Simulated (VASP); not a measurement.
# Cs2AgSbBr6 (Fm-3m) in VASP: a series of runs

The runs below take Cs2AgSbBr6 through band structure, with LDA, r2SCAN.

All numbers are computed with VASP 6.6.1; they aren't measurements. Logs are shortened: lines on timing, memory, paths and dates and some standing lists are left out, and cuts for length are marked.

### Step 1. Starting point

Symmetry: Fm-3m, No. 225, cubic system. Conventional cell: a = 11.084 Å, b = 11.084 Å, c = 11.084 Å, α = 90.00°, β = 90.00°, γ = 90.00°. Cs (site symmetry -43m) is surrounded by 12 Br at 3.92 Å. Around Ag (site symmetry m-3m) lie 6 Br at 2.76 Å. Sb (site symmetry m-3m) has 6 Br at 2.79 Å as nearest neighbours. Br (site symmetry 4mm) is surrounded by 1 Ag at 2.76 Å and 1 Sb at 2.79 Å.

The cell comes from a database or a generator and needn't be the stable form of this composition.

### Step 2. Band structure, LDA

Contents of INCAR:

```
PREC     = Accurate       # precision mode
ENCUT    = 520            # plane-wave cutoff, eV
EDIFF    = 1E-7           # SCF threshold, eV
ISMEAR   = 0              # smearing method
SIGMA    = 0.03           # smearing width, eV
LREAL    = F              # projectors in reciprocal space
LASPH    = T              # aspherical terms in the spheres
NELM     = 80             # most SCF steps
ALGO     = Normal         # electronic algorithm
ISIF     = 2              # what is computed and relaxed
LWAVE    = F              # write WAVECAR
LCHARG   = F              # write CHGCAR
LMAXMIX  = 4              # l up to which the mixer works
GGA      = CA             # functional
NBANDS   = 49             # bands
KPAR     = 4
```

Contents of KPOINTS:

```
regular mesh
0
Gamma
  4 4 4
```

Contents of POSCAR:

```
Cs2AgSbBr6                              
1.0
    0.0000000000      5.5420495213      5.5420495213
    5.5420495213      0.0000000000      5.5420495213
    5.5420495213      5.5420495213      0.0000000000
  Cs              Ag              Sb              Br            
     2     1     1     6
Direct
     0.7500000000000000    0.7500000000000000    0.7500000000000000
     0.2500000000000000    0.2500000000000000    0.2500000000000000
     0.5000000000000000    0.5000000000000000    0.5000000000000000
     0.0000000000000000    0.0000000000000000    0.0000000000000000
     0.7485775374942776    0.2514224625057224    0.2514224625057224
     0.2514224625057224    0.2514224625057224    0.7485775374942776
     0.2514224625057224    0.7485775374942776    0.7485775374942776
     0.2514224625057224    0.7485775374942776    0.2514224625057224
     0.7485775374942776    0.2514224625057224    0.7485775374942776
     0.7485775374942776    0.7485775374942776    0.2514224625057224
```

Contents of KPOINTS_OPT:

```
explicit points
302
Reciprocal
 0.0000000000  0.0000000000  0.0000000000 1
 0.0263157895  0.0000000000  0.0263157895 1
 0.0526315789  0.0000000000  0.0526315789 1
 0.0789473684  0.0000000000  0.0789473684 1
 0.1052631579  0.0000000000  0.1052631579 1
 0.1315789474  0.0000000000  0.1315789474 1
[... 294 lines left out ...]
 0.4775906900  0.0224093100  0.5000000000 1
 0.5224093100 -0.0224093100  0.5000000000 1
```

Potentials or basis: VASP PAW LDA potentials, release 64 (Cs_sv, Ag, Sb, Br).

The run is started by

```sh
cat potpaw_LDA.64/Cs_sv/POTCAR potpaw_LDA.64/Ag/POTCAR potpaw_LDA.64/Sb/POTCAR potpaw_LDA.64/Br/POTCAR > POTCAR
mpirun -np 4 vasp_std > vasp.out
```

OUTCAR:

```text
PREC = Accurate
   ENCUT = 520
   EDIFF = 1E-7
   ISMEAR = 0
   LREAL = F
   LASPH = T
   NELM = 80
   ISIF = 2
   GGA = CA

 ion  position               nearest neighbor table
   1  0.750  0.750  0.750-
   2  0.250  0.250  0.250-
   3  0.500  0.500  0.500-   5 2.76   6 2.76   7 2.76   8 2.76   9 2.76  10 2.76
   4  0.000  0.000  0.000-   5 2.79   6 2.79   7 2.79   8 2.79   9 2.79  10 2.79
   5  0.749  0.251  0.251-   3 2.76   4 2.79
   6  0.251  0.251  0.749-   3 2.76   4 2.79
   7  0.251  0.749  0.749-   3 2.76   4 2.79
   8  0.251  0.749  0.251-   3 2.76   4 2.79
   9  0.749  0.251  0.749-   3 2.76   4 2.79
  10  0.749  0.749  0.251-   3 2.76   4 2.79

  LATTYP: Found a face centered cubic cell.
 ALAT       =    11.0840990426

  Lattice vectors:

 A1 = (   0.0000000000,   5.5420495213,   5.5420495213)
 A2 = (   5.5420495213,   0.0000000000,   5.5420495213)
 A3 = (   5.5420495213,   5.5420495213,   0.0000000000)

Analysis of symmetry for initial positions (statically):
=====================================================================
 Subroutine PRICEL returns:
 Original cell was already a primitive cell.

 Routine SETGRP: Setting up the symmetry group for a
 face centered cubic supercell.

 Subroutine GETGRP returns: Found 48 space group operations
 (whereof 48 operations were pure point group operations)
 out of a pool of 48 trial point group operations.

The static configuration has the point symmetry O_h .

Analysis of symmetry for dynamics (positions and initial velocities):
=====================================================================
 Subroutine PRICEL returns:
 Original cell was already a primitive cell.

 Routine SETGRP: Setting up the symmetry group for a
 face centered cubic supercell.

 Subroutine GETGRP returns: Found 48 space group operations
 (whereof 48 operations were pure point group operations)
 out of a pool of 48 trial point group operations.

The dynamic configuration has the point symmetry O_h .

 Subroutine INISYM returns: Found 48 space group operations
 (whereof 48 operations are pure point group operations),
 and found     1 'primitive' translations

----------------------------------------------------------------------------------------

                                     Primitive cell

  volume of cell :     340.4405

  direct lattice vectors                    reciprocal lattice vectors
     0.000000000  5.542049521  5.542049521    -0.090219331  0.090219331  0.090219331
     5.542049521  0.000000000  5.542049521     0.090219331 -0.090219331  0.090219331
     5.542049521  5.542049521  0.000000000     0.090219331  0.090219331 -0.090219331

  length of vectors
     7.837641596  7.837641596  7.837641596     0.156264465  0.156264465  0.156264465

  position of ions in fractional coordinates (direct lattice)
     0.750000000  0.750000000  0.750000000
     0.250000000  0.250000000  0.250000000
     0.500000000  0.500000000  0.500000000
     0.000000000  0.000000000  0.000000000
     0.748577537  0.251422463  0.251422463
     0.251422463  0.251422463  0.748577537
     0.251422463  0.748577537  0.748577537
     0.251422463  0.748577537  0.251422463
     0.748577537  0.251422463  0.748577537
     0.748577537  0.748577537  0.251422463

  ion indices of the primitive-cell ions
   primitive index   ion index
                 1           1
                 2           2
                 3           3
                 4           4
                 5           5
                 6           6
                 7           7
                 8           8
                 9           9
                10          10

----------------------------------------------------------------------------------------

 KPOINTS: regular mesh

Automatic generation of k-mesh.
 Grid dimensions read from file:
 generate k-points for:    4    4    4

 Generating k-lattice:

  Cartesian coordinates                     Fractional coordinates (reciprocal lattice)
    -0.022554833  0.022554833  0.022554833     0.250000000  0.000000000  0.000000000
     0.022554833 -0.022554833  0.022554833     0.000000000  0.250000000  0.000000000
     0.022554833  0.022554833 -0.022554833     0.000000000  0.000000000  0.250000000

  Length of vectors
     0.039066116  0.039066116  0.039066116

  Shift w.r.t. Gamma in fractional coordinates (k-lattice)
     0.000000000  0.000000000  0.000000000

 Subroutine IBZKPT returns following result:
 ===========================================

 Found      8 irreducible k-points:

 Following reciprocal coordinates:
            Coordinates               Weight
  0.000000  0.000000  0.000000      1.000000
  0.250000  0.000000  0.000000      8.000000
  0.500000  0.000000  0.000000      4.000000
  0.250000  0.250000  0.000000      6.000000
  0.500000  0.250000  0.000000     24.000000
 -0.250000  0.250000  0.000000     12.000000
  0.500000  0.500000  0.000000      3.000000
 -0.250000  0.500000  0.250000      6.000000
   k-points           NKPTS =      8   k-points in BZ     NKDIM =      8   number of bands    NBANDS=     49
   number of dos      NEDOS =    301   number of ions     NIONS =     10
   total plane-waves  NPLWV = 216000
   dimension x,y,z NGX =    60 NGY =   60 NGZ =   60
   dimension x,y,z NGXF=   120 NGYF=  120 NGZF=  120
   ions per type =               2   1   1   6
   NGX,Y,Z   is equivalent  to a cutoff of  12.73, 12.73, 12.73 a.u.
   NGXF,Y,Z  is equivalent  to a cutoff of  25.45, 25.45, 25.45 a.u.
 SYSTEM =  unknown system
   PREC   = accura    normal or accurate (medium, high low for compatibility)
   ISTART =      0    job   : 0-new  1-cont  2-samecut
   ICHARG =      2    charge: 1-file 2-atom 10-const
   ISPIN  =      1    spin polarized calculation?
   LNONCOLLINEAR =      F non collinear calculations
   LSORBIT =      F    spin-orbit coupling
   LASPH  =      T    aspherical Exc in radial PAW
   ENCUT  =  520.0 eV  38.22 Ry    6.18 a.u.  14.57 14.57 14.57*2*pi/ulx,y,z
   NELM   =     80;   NELMIN=  2; NELMDL= -5     # of ELM steps
   EDIFF  = 0.1E-06   stopping-criterion for ELM
   LREAL  =      F    real-space projection
   EDIFFG = 0.1E-05   stopping-criterion for IOM
   NSW    =      0    number of steps for IOM
   IBRION =     -1    ionic relax: 0-MD 1-quasi-New 2-CG
   NFREE  =      0    steps in history (QN), initial steepest desc. (CG)
   ISIF   =      2    stress and relaxation
   ISYM   =      2    0-nonsym 1-usesym 2-fastsym
   POTIM  = 0.5000    time-step for ionic-motion
   TEBEG  =    0.0;   TEEND  =   0.0 temperature during run
   PSTRESS=    0.0 pullay stress
   NELECT =      76.0000    total number of electrons
   NUPDOWN=      -1.0000    fix difference up-down
   EMIN   =  10.00;   EMAX   =-10.00  energy-range for DOS
   EFERMI =   0.00;   METHOD = LEGACY
   ISMEAR =     0;   SIGMA  =   0.03  broadening in eV -4-tet -1-fermi 0-gaus
   EFERMI_NEDOS =   21; number of points for ismear=-14 and -15
   IALGO  =     38    algorithm
   IMIX   =      4    mixing-type and parameters
     AMIX     =   0.40;   BMIX     =  1.00
     AMIX_MAG =   1.60;   BMIX_MAG =  1.00
  volume/ion in A,a.u.               =      34.04       229.74
  Fermi-wavevector in a.u.,A,eV,Ry     =   0.993114  1.876713 13.419083  0.986275
  Thomas-Fermi vector in A             =   2.124973
   LORBIT       =      0    0 simple, 1 ext, 2 COOP (PROOUT), +10 PAW based schemes
   GGA     = CA    functional components
   LHFCALC =     F    Hartree Fock is set to
   AEXX    =    0.0000 exact exchange contribution
   IVDW    =     0    specifies the selected vdW correction
   LEPSILON=     F    determine dielectric tensor
   LRPA    =     F    only Hartree local field effects (RPA)
 non-spin polarized calculation
 Gauss-broadening in eV      SIGMA  =   0.03
  energy-cutoff  :      520.00
  volume of cell :      340.44
 maximum number of plane-waves:      9257
 NGX is ok and might be reduce to    60
   NGX = 29   NGY = 29   NGZ = 29

 number of electron      75.9999998 magnetization

 Free energy of the ion-electron system (eV)
  ---------------------------------------------------
  ext. energy  EPLUGINS =         0.00000000
  ---------------------------------------------------
  free energy    TOTEN  =       -34.13671886 eV

  energy without entropy =      -34.13671886  energy(sigma->0) =      -34.13671886

 E-fermi :   1.9577     XC(G=0):  -8.6716

 val. band max:        1.8087563694   @ k =   0.5000   0.5000   0.0000
 cond. band min:       2.4098158226   @ k =   0.5000   0.0000   0.0000
 fundamental gap:      0.6010594532
 Fermi energy:         1.9577112092

 k-point     1 :       0.0000    0.0000    0.0000
  band No.  band energies     occupation
      1     -19.1579      2.00000
      2     -19.1491      2.00000
      3     -13.3644      2.00000
      4     -12.7989      2.00000
      5     -12.7989      2.00000
      6     -12.7989      2.00000
[... 41 lines left out ...]
     48       6.6030      0.00000
     49       6.7578      0.00000

 k-point     2 :       0.2500    0.0000    0.0000
  band No.  band energies     occupation
      1     -19.1564      2.00000
      2     -19.1501      2.00000
      3     -13.3103      2.00000
      4     -12.8810      2.00000
      5     -12.7800      2.00000
      6     -12.7800      2.00000
[... 41 lines left out ...]
     48       6.9318      0.00000
     49       7.0604      0.00000

 k-point     3 :       0.5000    0.0000    0.0000
  band No.  band energies     occupation
      1     -19.1530      2.00000
      2     -19.1530      2.00000
      3     -13.2240      2.00000
      4     -12.9948      2.00000
      5     -12.7522      2.00000
      6     -12.7522      2.00000
[... 249 lines left out ...]
     48       7.5571      0.00000
     49       8.0559      0.00000

 k-point     8 :      -0.2500    0.5000    0.2500
  band No.  band energies     occupation
      1     -19.1528      2.00000
      2     -19.1528      2.00000
      3     -13.2000      2.00000
      4     -12.9326      2.00000
      5     -12.8069      2.00000
      6     -12.8069      2.00000
[... 41 lines left out ...]
     48       7.3525      0.00000
     49       7.7194      0.00000

------------------------ aborting loop because EDIFF is reached ----------------------------------------

  FORCE on cell =-STRESS in cart. coord.  units (eV):
  Direction    XX          YY          ZZ          XY          YZ          ZX
  --------------------------------------------------------------------------------------
  -------------------------------------------------------------------------------------
  Total       -3.0602871     -3.0602871     -3.0602871      0.0000000      0.0000000     -0.0000000
  in kB      -14.4022901    -14.4022901    -14.4022901      0.0000000      0.0000000     -0.0000000
  external PRESSURE =     -14.4022901 kB  Pullay stress =       0.0000000 kB

 VOLUME and BASIS-vectors are now :
 -----------------------------------------------------------------------------
  energy-cutoff  :      520.00
  volume of cell :      340.44
      direct lattice vectors                 reciprocal lattice vectors
     0.000000000  5.542049521  5.542049521    -0.090219331  0.090219331  0.090219331
     5.542049521  0.000000000  5.542049521     0.090219331 -0.090219331  0.090219331
     5.542049521  5.542049521  0.000000000     0.090219331  0.090219331 -0.090219331

 POSITION                                       TOTAL-FORCE (eV/Angst)
 -----------------------------------------------------------------------------------
      8.31307      8.31307      8.31307        -0.000000     -0.000000     -0.000000
      2.77102      2.77102      2.77102        -0.000000     -0.000000     -0.000000
      5.54205      5.54205      5.54205        -0.000000     -0.000000     -0.000000
      0.00000      0.00000      0.00000        -0.000000     -0.000000     -0.000000
      2.78679      5.54205      5.54205         0.047596     -0.000000     -0.000000
      5.54205      5.54205      2.78679        -0.000000     -0.000000      0.047596
      8.29731      5.54205      5.54205        -0.047596     -0.000000     -0.000000
      5.54205      2.78679      5.54205        -0.000000      0.047596     -0.000000
      5.54205      8.29731      5.54205        -0.000000     -0.047596     -0.000000
      5.54205      5.54205      8.29731        -0.000000     -0.000000     -0.047596
 -----------------------------------------------------------------------------------
    total drift:                                0.000000      0.000000      0.000000

  FREE ENERGIE OF THE ION-ELECTRON SYSTEM (eV)
  ---------------------------------------------------
  free  energy   TOTEN  =       -34.1367188606 eV

  energy  without entropy=      -34.1367188606  energy(sigma->0) =      -34.13671886
```

It took 13 min on 4 MPI ranks of Intel Xeon 6975P-C (Granite Rapids), shared host; peak memory 0.52 GiB.

Results:

* Free energy: -34.1367 eV
* Pressure: -1.4 GPa
* Largest force: 0.048 eV/Å
* Band gap on the k mesh: 0.60 eV, indirect (least direct gap 1.91 eV)
* Band gap along the path: 0.60 eV, indirect (least direct gap 1.80 eV)

Forces on the atoms (eV/Å):
```
Cs   0.000  0.000  0.000
Cs   0.000  0.000  0.000
Ag   0.000  0.000  0.000
Sb   0.000  0.000  0.000
Br   0.048  0.000  0.000
Br   0.000  0.000  0.048
Br  -0.048  0.000  0.000
Br   0.000  0.048  0.000
Br   0.000 -0.048  0.000
Br   0.000  0.000 -0.048
```

Levels at the corners of the path, in eV from the valence-band top:
| point | band 34 | band 35 | band 36 | band 37 | band 38 | band 39 | band 40 | band 41 | band 42 | band 43 |
| --- | --- | --- | --- | --- | --- | --- | --- | --- | --- | --- |
| Γ | -1.51 | -1.51 | -1.51 | -1.04 | -1.04 | 1.63 | 1.63 | 1.63 | 3.07 | 3.90 |
| X | -1.92 | -1.92 | -1.53 | -1.05 | 0.00 | 2.14 | 2.14 | 2.49 | 4.00 | 4.77 |
| X | -1.92 | -1.92 | -1.53 | -1.05 | 0.00 | 2.14 | 2.14 | 2.49 | 4.00 | 4.77 |
| W | -1.93 | -1.80 | -1.80 | -1.66 | -0.12 | 2.06 | 2.34 | 2.34 | 4.90 | 5.29 |
| W | -1.93 | -1.80 | -1.80 | -1.66 | -0.12 | 2.06 | 2.34 | 2.34 | 4.90 | 5.29 |
| K | -1.95 | -1.89 | -1.73 | -1.39 | -0.24 | 1.71 | 2.41 | 2.69 | 4.70 | 4.94 |
| K | -1.95 | -1.89 | -1.73 | -1.39 | -0.24 | 1.71 | 2.41 | 2.69 | 4.70 | 4.94 |
| Γ | -1.51 | -1.51 | -1.51 | -1.04 | -1.04 | 1.63 | 1.63 | 1.63 | 3.07 | 3.90 |
| Γ | -1.51 | -1.51 | -1.51 | -1.04 | -1.04 | 1.63 | 1.63 | 1.63 | 3.07 | 3.90 |
| L | -1.87 | -1.86 | -1.59 | -1.59 | -1.43 | 0.60 | 3.13 | 3.13 | 4.42 | 4.55 |
| L | -1.87 | -1.86 | -1.59 | -1.59 | -1.43 | 0.60 | 3.13 | 3.13 | 4.42 | 4.55 |
| U | -1.95 | -1.89 | -1.73 | -1.39 | -0.24 | 1.71 | 2.41 | 2.69 | 4.70 | 4.94 |
| U | -1.95 | -1.89 | -1.73 | -1.39 | -0.24 | 1.71 | 2.41 | 2.69 | 4.70 | 4.94 |
| W | -1.93 | -1.80 | -1.80 | -1.66 | -0.12 | 2.06 | 2.34 | 2.34 | 4.90 | 5.29 |
| W | -1.93 | -1.80 | -1.80 | -1.66 | -0.12 | 2.06 | 2.34 | 2.34 | 4.90 | 5.29 |
| L | -1.87 | -1.86 | -1.59 | -1.59 | -1.43 | 0.60 | 3.13 | 3.13 | 4.42 | 4.55 |
| L | -1.87 | -1.86 | -1.59 | -1.59 | -1.43 | 0.60 | 3.13 | 3.13 | 4.42 | 4.55 |
| K | -1.95 | -1.89 | -1.73 | -1.39 | -0.24 | 1.71 | 2.41 | 2.69 | 4.70 | 4.94 |
| U | -1.95 | -1.89 | -1.73 | -1.39 | -0.24 | 1.71 | 2.41 | 2.69 | 4.70 | 4.94 |
| X | -1.92 | -1.92 | -1.53 | -1.05 | 0.00 | 2.14 | 2.14 | 2.49 | 4.00 | 4.77 |

Caveat: spin-orbit coupling is left out, which moves the levels of the heavy elements. LDA gaps usually lie below the measured ones, often by a third to a half.

(Continued in part 2 of 2.)
